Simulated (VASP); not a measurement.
**VASP on CdFe: levels and jobs varied**

How do the results for CdFe move with the method? The steps: relaxation of the start cell, second relaxation, reference run, relaxing cell and atoms (LDA + SOC, cell expanded, through ASE), changed input, core-level energies (r2SCAN + SOC), changed input, a single point (PBE + D2, atoms displaced, through ASE) and relaxing cell and atoms (PBEsol, through ASE). The cell is invented: it takes the structure of a Materials Project entry for MgCd (space group 164 there), with some of its atoms replaced by other elements, volume scaled by an estimate. It may not be a known or stable phase. Left out of this account: 1 further run (relaxation: it ended without a result to show).

Program: VASP 6.6.1. Level of theory: PBE, spin-polarised from a ferromagnetic start; plane waves and PAW (Cd, Fe), in the first sound run; inputs show where later runs differ. Results are calculated unless marked as measured.

Report form: the programs' logs are mostly left out.

## (1) The structure

Before any relaxation, the start is as follows. The structure is trigonal, space group P-3m1 (No. 164). The conventional cell has a = 2.906 Å, b = 2.906 Å, c = 8.750 Å, α = 90.00°, β = 90.00°, γ = 120.00°. Nearest to Cd lie 3 Fe at 2.72 Å and 9 Cd at 2.77 to 2.91 Å. Nearest to Fe lie 3 Cd at 2.72 Å and 9 Fe at 2.81 to 2.91 Å. It derives from MgCd. it takes the structure of a Materials Project entry for MgCd (space group 164 there), with some of its atoms replaced by other elements, volume scaled by an estimate. Farther neighbours are not listed.

Coordinates:

```
Cd Fe
1.0
     2.90588    0.00000    0.00000
    -1.45294    2.51657    0.00000
     0.00000    0.00000    8.74976
Cd Fe
2 2
Direct
  0.66667 0.33333 0.87406
  0.33333 0.66667 0.12593
  0.33333 0.66667 0.62897
  0.66667 0.33333 0.37103
```

## (2) Relaxation of the start cell

The start need not lie at this functional's minimum. ISIF = 3 frees volume, shape and positions, and EDIFFG sets the threshold on forces and stress at which the search stops. PBE, the usual starting point, adds the gradient of the density.

The input, INCAR:

```
SYSTEM = CdFe
PREC = Accurate
ENCUT = 400
EDIFF = 1E-06
NELM = 100
ISMEAR = -1
SIGMA = 0.05
LREAL = .FALSE.
ALGO = Normal
GGA = PE
NBANDS = 28
ISPIN = 2
MAGMOM = 0 0 3 3
LMAXMIX = 4
LORBIT = 11
LWAVE = .FALSE.
LCHARG = .FALSE.
KPAR = 2
IBRION = 2
NSW = 60
ISIF = 3
EDIFFG = -0.01
```

The input, POSCAR:

```
CdFe
1.0
    2.9058800000      0.0000000000      0.0000000000
   -1.4529400000      2.5165660000      0.0000000000
    0.0000000000      0.0000000000      8.7497570000
Cd Fe
2 2
Direct
    0.6666666700      0.3333333300      0.8740650000
    0.3333333300      0.6666666700      0.1259350000
    0.3333333300      0.6666666700      0.6289740000
    0.6666666700      0.3333333300      0.3710260000
```

The input, KPOINTS:

```
Automatic mesh
0
Gamma
10 10 3
0 0 0
```

The projector-augmented-wave data sets are Cd and Fe (PBE family, release 64).

Launch:

```bash
$ mpirun -np 2 vasp_std
```

Wall time 9.3 min (2 MPI ranks of Intel Xeon 6975P-C (Granite Rapids), shared host); peak memory 0.44 GiB; 19 min of CPU time.

The magnetic state follows from one typed start and may not be the lowest. The k-mesh is coarse for a metal. LASPH is off, so gradient terms of the non-spherical density inside the spheres are left out; for open d or f shells this can shift gaps and moments. The run keeps the 12 symmetry operations of its start, so it cannot find a distortion of lower symmetry.

Step by step:

| step | energy less that of the first step (eV) | largest force (eV/Å) | pressure (GPa) | volume (Å³) |
| --- | --- | --- | --- | --- |
| 1 | 0.0000 | 1.6525 | 6.66 | 63.99 |
| 2 | -0.4059 | 0.9327 | -4.69 | 70.28 |
| 3 | -0.4094 | 0.8900 | -5.39 | 70.92 |
| 4 | -0.6402 | 0.6793 | -1.20 | 67.26 |
| 5 | -0.6824 | 0.6444 | 2.43 | 65.10 |
| 6 | -0.8773 | 0.6556 | 2.13 | 65.59 |
| 7 | -0.4140 | 3.2333 | 4.51 | 66.99 |
| 8 | -0.9552 | 0.1654 | 2.48 | 65.95 |
| 9 | -0.9580 | 0.3410 | 2.73 | 66.04 |
| 10 | -0.9868 | 0.0449 | -2.50 | 69.85 |
| 11 | -0.9950 | 0.1384 | -0.92 | 68.57 |
| 12 | -1.0068 | 0.0728 | -0.28 | 67.82 |
| 13 | -1.0084 | 0.0766 | 0.13 | 67.40 |
| 14 | -1.0092 | 0.0609 | -0.10 | 67.52 |
| 15 | -1.0095 | 0.0475 | -0.29 | 67.61 |
| 16 | -1.0100 | 0.0275 | -0.14 | 67.44 |
| 17 | -1.0101 | 0.0106 | 0.01 | 67.27 |
| 18 | -1.0101 | 0.0098 | 0.04 | 67.28 |
| 19 | -1.0101 | 0.0177 | -0.03 | 67.36 |
| 20 | -1.0101 | 0.0115 | 0.00 | 67.30 |
| 21 | -1.0101 | 0.0092 | 0.01 | 67.29 |
| 22 | -1.0101 | 0.0068 | 0.01 | 67.30 |

| conventional cell, symmetrised | before | after | change |
| --- | --- | --- | --- |
| a (Å) | 2.906 | 2.939 | +1.1 % |
| b (Å) | 2.906 | 2.939 | +1.1 % |
| c (Å) | 8.750 | 8.996 | +2.8 % |
| volume (Å³/atom) | 16.00 | 16.82 | +5.2 % |

The atoms that moved most (Å, as changes of fractional coordinates times the final cell):

| atom | dx | dy | dz | length |
| --- | --- | --- | --- | --- |
| Fe3 | 0.000 | 0.000 | -0.328 | 0.328 |
| Fe4 | 0.000 | 0.000 | 0.328 | 0.328 |
| Cd2 | 0.000 | 0.000 | 0.221 | 0.221 |
| Cd1 | 0.000 | 0.000 | -0.221 | 0.221 |

The relaxed structure:

```cif
data_structure
_symmetry_space_group_name_H-M 'P 1'
_symmetry_Int_Tables_number 1
_cell_length_a 2.9391
_cell_length_b 2.9391
_cell_length_c 8.9958
_cell_angle_alpha 90.000
_cell_angle_beta 90.000
_cell_angle_gamma 120.000
_cell_volume 67.30
loop_
_atom_site_label
_atom_site_type_symbol
_atom_site_fract_x
_atom_site_fract_y
_atom_site_fract_z
_atom_site_occupancy
Cd1 Cd 0.66667 0.33333 0.84945 1
Cd2 Cd 0.33333 0.66667 0.15055 1
Fe3 Fe 0.33333 0.66667 0.59247 1
Fe4 Fe 0.66667 0.33333 0.40753 1
```

This step gave:

```yaml
electrons: 40
bands: 28
irreducible_k_points: 36
symmetry_operations: 12
free_energy_toten: -16.86 eV
energy_at_zero_smearing: -16.84 eV
fermi_energy: 3.705 eV
pressure: 0.006404 GPa
moment_of_the_cell_from_the_last_line_of_the_log: 5.197 μB
metallic: yes
scf_cycles_over_all_ionic_steps: 193
```

Spin moment in the PAW sphere by atom:

| atom | spin moment in the PAW sphere (μB) |
| --- | --- |
| Cd1 | -0.02 |
| Cd2 | -0.02 |
| Fe3 | 2.62 |
| Fe4 | 2.62 |

It ends with a largest force of 0.007 eV/Å and a pressure of 0.01 GPa.

## (3) Second relaxation

The basis stayed that of the start cell while the cell moved. A rerun from the cell reached resets it; the error of the finite cutoff stays.

INCAR is that of step 2.

The input, POSCAR:

```
CdFe
1.0
    2.9391405026      0.0000000000      0.0000000000
   -1.4695702513      2.5453704418      0.0000000000
    0.0000000000      0.0000000000      8.9957979564
Cd Fe
2 2
Direct
    0.6666666700      0.3333333300      0.8494461101
    0.3333333300      0.6666666700      0.1505538899
    0.3333333300      0.6666666700      0.5924664535
    0.6666666700      0.3333333300      0.4075335465
```

KPOINTS is that of step 2.

Launch:

```bash
$ mpirun -np 2 vasp_std
```

Wall time 69 s (2 MPI ranks); peak memory 0.42 GiB; 2.2 min of CPU time.

Little changed from the start: no atom moved by 0.005 Å and no cell edge by 0.1 %.

Numbers from this step:

```yaml
free_energy_toten: -16.87 eV
energy_at_zero_smearing: -16.86 eV
fermi_energy: 3.694 eV
pressure: -0.01404 GPa
moment_of_the_cell_from_the_last_line_of_the_log: 5.208 μB
scf_cycles_over_all_ionic_steps: 23
```

It ends with a largest force of 0.003 eV/Å and a pressure of -0.01 GPa. The volume moved by only 0.14 %, so the volume is settled.

## (4) Reference run

A single point gives energy, forces and stress at these settings.

INCAR: that of step 3 with these lines changed.

```diff
@@ -18,5 +18,2 @@
 KPAR = 2
-IBRION = 2
-NSW = 60
-ISIF = 3
-EDIFFG = -0.01
+ISIF = 2
```

The input, POSCAR:

```
CdFe
1.0
    2.9397795890      0.0000000000      0.0000000000
   -1.4698897945      2.5459239069      0.0000000000
    0.0000000000      0.0000000000      9.0044922567
Cd Fe
2 2
Direct
    0.6666666700      0.3333333300      0.8494821704
    0.3333333300      0.6666666700      0.1505178296
    0.3333333300      0.6666666700      0.5924889712
    0.6666666700      0.3333333300      0.4075110288
```

KPOINTS is that of step 3.

Launch:

```bash
$ mpirun -np 2 vasp_std
```

It took 46 s on 2 MPI ranks; peak memory 0.42 GiB; 89 s of CPU time.

Numbers from this step:

```
SCF cycles : 16
pressure   : -0.01894 GPa
```

The pressure is -0.02 GPa and the largest force 0.003 eV/Å.

## (5) Relaxing cell and atoms (LDA + SOC, cell expanded, through ASE), changed input

This step: LDA, spin-orbit coupling, spin-polarised from an antiferromagnetic start; plane waves and PAW (Cd, Fe); invented cell (VASP 6.6.1).

The start need not lie at this functional's minimum. ISIF = 3 frees volume, shape and positions, and EDIFFG sets the threshold on forces and stress at which the search stops. LDA, the lowest rung, knows the local density alone. Spin-orbit coupling needs spinors and the noncollinear program, where each band holds one electron. Some settings are moved from the usual, to see what they do.

The input, run.py:

```python
import numpy as np
from ase.calculators.vasp import Vasp
from ase.io import read

atoms = read('CdFe.xyz')

calc = Vasp(
    xc='lda',
    pp='LDA',
    prec='Accurate',
    encut=400,
    ediff=1e-06,
    nelm=100,
    ismear=0,
    sigma=0.05,
    lreal='Auto',
    algo='Normal',
    lnoncollinear=True,
    nbands=52,
    gga_compat=False,
    lasph=True,
    lsorbit=True,
    lorbmom=True,
    isym=-1,
    lmaxmix=4,
    lorbit=11,
    lwave=False,
    lcharg=False,
    kpar=2,
    ibrion=2,
    nsw=60,
    isif=3,
    ediffg=-0.02,
    pstress=300,
    pp_version='64',
    setups={'Cd': '', 'Fe': ''},
    kpts=(8, 8, 3),
    gamma=True,
    txt='vasp.out',
    custom={'MAGMOM': '0 0 0 0 0 0 2.121 2.121 0 -2.121 -2.121 -0'},
)
atoms.calc = calc

print("energy (eV):", round(atoms.get_potential_energy(), 6))
print("Fermi level (eV):", round(calc.get_fermi_level(), 4))
print("forces (eV/A):")
print(np.round(atoms.get_forces(), 4))
print("stress (GPa, Voigt, tension positive):", np.round(atoms.get_stress() * 160.21766, 3))
print("cell (A, degrees):", np.round(atoms.cell.cellpar(), 4))
print("volume (A^3):", round(atoms.get_volume(), 4))
print("positions:")
print(np.round(atoms.get_scaled_positions(), 5))
```

The input, CdFe.xyz:

```xyz
4
Lattice="3.0161714314 0.0000000000 0.0000000000 -1.5080857157 2.6120811857 0.0000000000 0.0000000000 0.0000000000 9.2384791026" Properties=species:S:1:pos:R:3 pbc="T T T"
Cd     1.5080857308      0.8706937199      7.8479232793
Cd    -0.0000000151      1.7413874658      1.3905558233
Fe    -0.0000000151      1.7413874658      5.4736969790
Fe     1.5080857308      0.8706937199      3.7647821236
```

PAW data sets: Cd and Fe (LDA family, release 64).

Launch:

```bash
$ export ASE_VASP_COMMAND="mpirun -np 2 vasp_ncl"
$ python run.py
```

Run time: 11 min. Hardware: 2 MPI ranks.

The run was cut off at its time limit.

PSTRESS = 300 sets a target pressure of 30 GPa, a physical condition rather than a numerical setting.

## (6) Core-level energies (r2SCAN + SOC), changed input

This step: r2SCAN, spin-orbit coupling, spin-polarised from a noncollinear start; plane waves and PAW (Cd, Fe); invented cell (VASP 6.6.1).

Core levels shift with the potential at each site, so they tell like atoms on unlike sites apart. r2SCAN adds the kinetic-energy density, costs more than a GGA and is run with LASPH. Some settings are moved from the usual, to see what they do.

The input, INCAR:

```
SYSTEM = CdFe
PREC = Accurate
ENCUT = 400
EDIFF = 1E-05
NELM = 100
ISMEAR = -5
SIGMA = 0.01
LREAL = .FALSE.
ALGO = Normal
METAGGA = R2SCAN
LASPH = .TRUE.
LNONCOLLINEAR = .TRUE.
MAGMOM = 0 0 -0 0 0 -0 -1.612 0.429 -0.675 0.534 -0.062 -0.329
NBANDS = 52
GGA_COMPAT = .FALSE.
LSORBIT = .TRUE.
LORBMOM = .TRUE.
ISYM = -1
LMAXMIX = 4
LORBIT = 11
LWAVE = .FALSE.
LCHARG = .FALSE.
KPAR = 2
ICORELEVEL = 1
```

POSCAR is that of step 4.

The input, KPOINTS:

```
Automatic mesh
0
Gamma
8 8 3
0 0 0
```

PAW data sets: Cd and Fe (PBE family, release 64).

Launch:

```bash
$ mpirun -np 2 vasp_ncl
```

Run time: 11 min. Hardware: 2 MPI ranks.

The run was stopped at its time limit, by a STOPCAR file.

With tetrahedra SIGMA is not used.

## (7) A single point (PBE + D2, atoms displaced, through ASE)

This step: PBE with D2, spin-polarised from an antiferromagnetic start; plane waves and PAW (Cd, Fe); invented cell (VASP 6.6.1).

A single point gives energy, forces and stress at these settings. A dispersion term adds the long-range attraction that semilocal functionals lack. D2 adds a pairwise C6 term with fixed coefficients.

The input, run.py:

```python
import numpy as np
from ase.calculators.vasp import Vasp
from ase import Atoms
from ase.dft.bandgap import bandgap

atoms = Atoms(['Cd', 'Cd', 'Fe', 'Fe'],
              cell=[[2.93977959, 0.0, -0.0], [-1.46988979, 2.54592391, 0.0], [0.0, 0.0, 9.00449226]],
              scaled_positions=[[0.664893, 0.330259, 0.848009], [0.326033, 0.663422, 0.14784], [0.328882, 0.65756, 0.593121], [0.692179, 0.336267, 0.41237]],
              pbc=True)

calc = Vasp(
    xc='pbe',
    pp='PBE',
    prec='Accurate',
    encut=400,
    ediff=1e-06,
    nelm=100,
    ismear=1,
    sigma=0.1,
    lreal=False,
    algo='Normal',
    ivdw=10,
    nbands=28,
    ispin=2,
    lmaxmix=4,
    lorbit=11,
    lwave=False,
    lcharg=False,
    kpar=2,
    isif=2,
    pp_version='64',
    setups={'Cd': '', 'Fe': ''},
    kpts=(10, 10, 3),
    gamma=True,
    txt='vasp.out',
    magmom=[0.0, 0.0, 3.0, -3.0],
)
atoms.calc = calc

print("energy (eV):", round(atoms.get_potential_energy(), 6))
print("Fermi level (eV):", round(calc.get_fermi_level(), 4))
print("forces (eV/A):")
print(np.round(atoms.get_forces(), 4))
print("stress (GPa, Voigt, tension positive):", np.round(atoms.get_stress() * 160.21766, 3))
print("magnetic moment (muB):", round(atoms.get_magnetic_moment(), 3))
gap, p1, p2 = bandgap(calc, direct=False)
print("gap on the mesh (eV):", round(gap, 4))
```

Launch:

```bash
$ export ASE_VASP_COMMAND="mpirun -np 2 vasp_std"
$ python run.py
```

Elapsed: 2.6 min, on 2 MPI ranks; peak memory 0.76 GiB.

Dispersion corrections of this kind ignore metallic screening and tend to overbind metals.

Numbers from this step:

- SCF cycles: 17
- irreducible k-points: 152
- symmetry operations: 1
- free energy (TOTEN): -18.19 eV
- energy at zero smearing: -18.19 eV
- Fermi energy: 3.793 eV
- pressure: -2.815 GPa
- moment of the cell, from the last line of the log: -0.0528 μB

Spin moment in the PAW sphere by atom:

| atom | spin moment in the PAW sphere (μB) |
| --- | --- |
| Cd1 | -0.02 |
| Cd2 | 0.02 |
| Fe3 | 2.19 |
| Fe4 | -2.25 |

Force by atom:

| atom | x (eV/Å) | y (eV/Å) | z (eV/Å) | size |
| --- | --- | --- | --- | --- |
| Cd1 | 0.001 | -0.006 | -0.278 | 0.278 |
| Cd2 | 0.029 | 0.007 | 0.433 | 0.434 |
| Fe3 | 0.146 | 0.076 | 0.585 | 0.608 |
| Fe4 | -0.175 | -0.077 | -0.741 | 0.765 |

The pressure is -2.82 GPa and the largest force 0.765 eV/Å, so the cell is not at a minimum at these settings.

## (8) Relaxing cell and atoms (PBEsol, through ASE)

This step: PBEsol, spin-polarised from a noncollinear start; plane waves and PAW (Cd_sv_GW, Fe_sv_GW); invented cell (VASP 6.6.1).

The start need not lie at this functional's minimum. ISIF = 3 frees volume, shape and positions, and EDIFFG sets the threshold on forces and stress at which the search stops. PBEsol restores the gradient expansion of exchange and is tuned for the cells of solids.

The input, run.py:

```python
import numpy as np
from ase.calculators.vasp import Vasp
from ase.io import read

atoms = read('CdFe.cif')

calc = Vasp(
    xc='pbesol',
    pp='PBE',
    prec='Accurate',
    encut=510,
    ediff=1e-06,
    nelm=100,
    ismear=0,
    sigma=0.01,
    lreal=False,
    algo='Normal',
    lnoncollinear=True,
    nbands=88,
    gga_compat=False,
    lasph=True,
    isym=-1,
    lmaxmix=4,
    lorbit=11,
    lwave=False,
    lcharg=False,
    kpar=2,
    ibrion=2,
    nsw=60,
    isif=3,
    ediffg=-0.01,
    pp_version='64',
    setups={'Cd': '_sv_GW', 'Fe': '_sv_GW'},
    kpts=(8, 8, 3),
    gamma=True,
    txt='vasp.out',
    custom={'MAGMOM': '0 -0 0 0 0 0 -0.14 0.264 -0.115 -0.35 2.006 -1.363'},
)
atoms.calc = calc

print("energy (eV):", round(atoms.get_potential_energy(), 6))
print("Fermi level (eV):", round(calc.get_fermi_level(), 4))
print("forces (eV/A):")
print(np.round(atoms.get_forces(), 4))
print("stress (GPa, Voigt, tension positive):", np.round(atoms.get_stress() * 160.21766, 3))
print("cell (A, degrees):", np.round(atoms.cell.cellpar(), 4))
print("volume (A^3):", round(atoms.get_volume(), 4))
print("positions:")
print(np.round(atoms.get_scaled_positions(), 5))
```

The input, CdFe.cif:

```cif
data_CdFe
_cell_length_a 2.93977959
_cell_length_b 2.93977968
_cell_length_c 9.00449226
_cell_angle_alpha 90.00000000
_cell_angle_beta 90.00000000
_cell_angle_gamma 119.99999901
_space_group_name_H-M_alt 'P1'
_space_group_name_Hall 'P 1'
_space_group_IT_number 1
loop_
_space_group_symop_operation_xyz
'x,y,z'
loop_
_atom_site_label
_atom_site_type_symbol
_atom_site_symmetry_multiplicity
_atom_site_Wyckoff_symbol
_atom_site_fract_x
_atom_site_fract_y
_atom_site_fract_z
_atom_site_occupancy
Cd1 Cd 1 a 0.6666666700 0.3333333300 0.8494821704 1
Cd2 Cd 1 a 0.3333333300 0.6666666700 0.1505178296 1
Fe1 Fe 1 a 0.3333333300 0.6666666700 0.5924889712 1
Fe2 Fe 1 a 0.6666666700 0.3333333300 0.4075110288 1
```

Potentials, in the order of the species: Cd_sv_GW and Fe_sv_GW (PBE family, release 64).

Launch:

```bash
$ export ASE_VASP_COMMAND="mpirun -np 2 vasp_ncl"
$ python run.py
```

Elapsed: 11 min, on 2 MPI ranks.

The run was cut off at its time limit.

More ranks or a longer limit would be the way on.

## (9) Outcome

```
relaxed volume (PBE, 10×10×3 mesh, ferromagnetic start)                                              : 16.85 Å³/atom
relaxed conventional cell a, b, c (PBE, 10×10×3 mesh, ferromagnetic start)                           : 2.940, 2.940, 9.004 Å; angles 90.0, 90.0, 120.0°
space group after relaxing, within 0.02 Å (held by the run) (PBE, 10×10×3 mesh, ferromagnetic start) : P-3m1 (No. 164)
pressure (PBE, 10×10×3 mesh, ferromagnetic start)                                                    : -0.0189 GPa
moment of the cell (PBE, 10×10×3 mesh, ferromagnetic start)                                          : 5.21 μB
largest site moment (PBE, 10×10×3 mesh, ferromagnetic start)                                         : 2.62 μB on Fe3
pressure (PBE + D2, 10×10×3 mesh, atoms displaced, antiferromagnetic start)                          : -2.82 GPa (xx, yy, zz: -3.70, -4.22, -0.52)
moment of the cell (PBE + D2, 10×10×3 mesh, atoms displaced, antiferromagnetic start)                : -0.0528 μB
largest site moment (PBE + D2, 10×10×3 mesh, atoms displaced, antiferromagnetic start)               : -2.25 μB on Fe4
```

In words: Total energies from different functionals or data sets have different zeros and can't be compared. Not obtained: core-level energies (r2SCAN + SOC), changed input, because the run hit its time limit. Relaxation of the start cell: The cell grew by 5.2 % in volume. From the first step to the last the energy fell by 1.010 eV, and the largest move was 0.33 Å (Fe3 and 1 other atom alike). Relaxation of the start cell: Of the spin moment in the PAW sphere by atom, the largest in size is 2.62 μB, on Fe3. A single point (PBE + D2, atoms displaced, through ASE): Of the spin moment in the PAW sphere by atom, the largest in size is -2.25 μB, on Fe4. Spin-orbit coupling is left out; it would split some degenerate bands. The k-sampling is coarse for a metal, so the Fermi level, moments, pressures and the shape of the cell carry errors. Only the typed magnetic starts were tried, so the magnetic ground state may differ and with it the other results. No search among competing phases was made. All values are for a static lattice at zero temperature.

[Lines on the potential files, build, host, timing and source positions are cut from VASP's logs without a mark.]

[Logs are printed without paths, hosts, clocks, repeated set-up lines and the standing remarks that a program may print on its own settings, such as how far it seeks lower states.]

[Hosts, paths, dates, database ids (printed as entryN), source tags and the programs' standing remarks are cut or masked in the printed files.]

[A measured line is paired with the nearest computed mode of its activity, which favours agreement.]

[In band tables of VASP the shares of atoms and orbitals are scaled to a sum of 1 inside the atoms' spheres.]
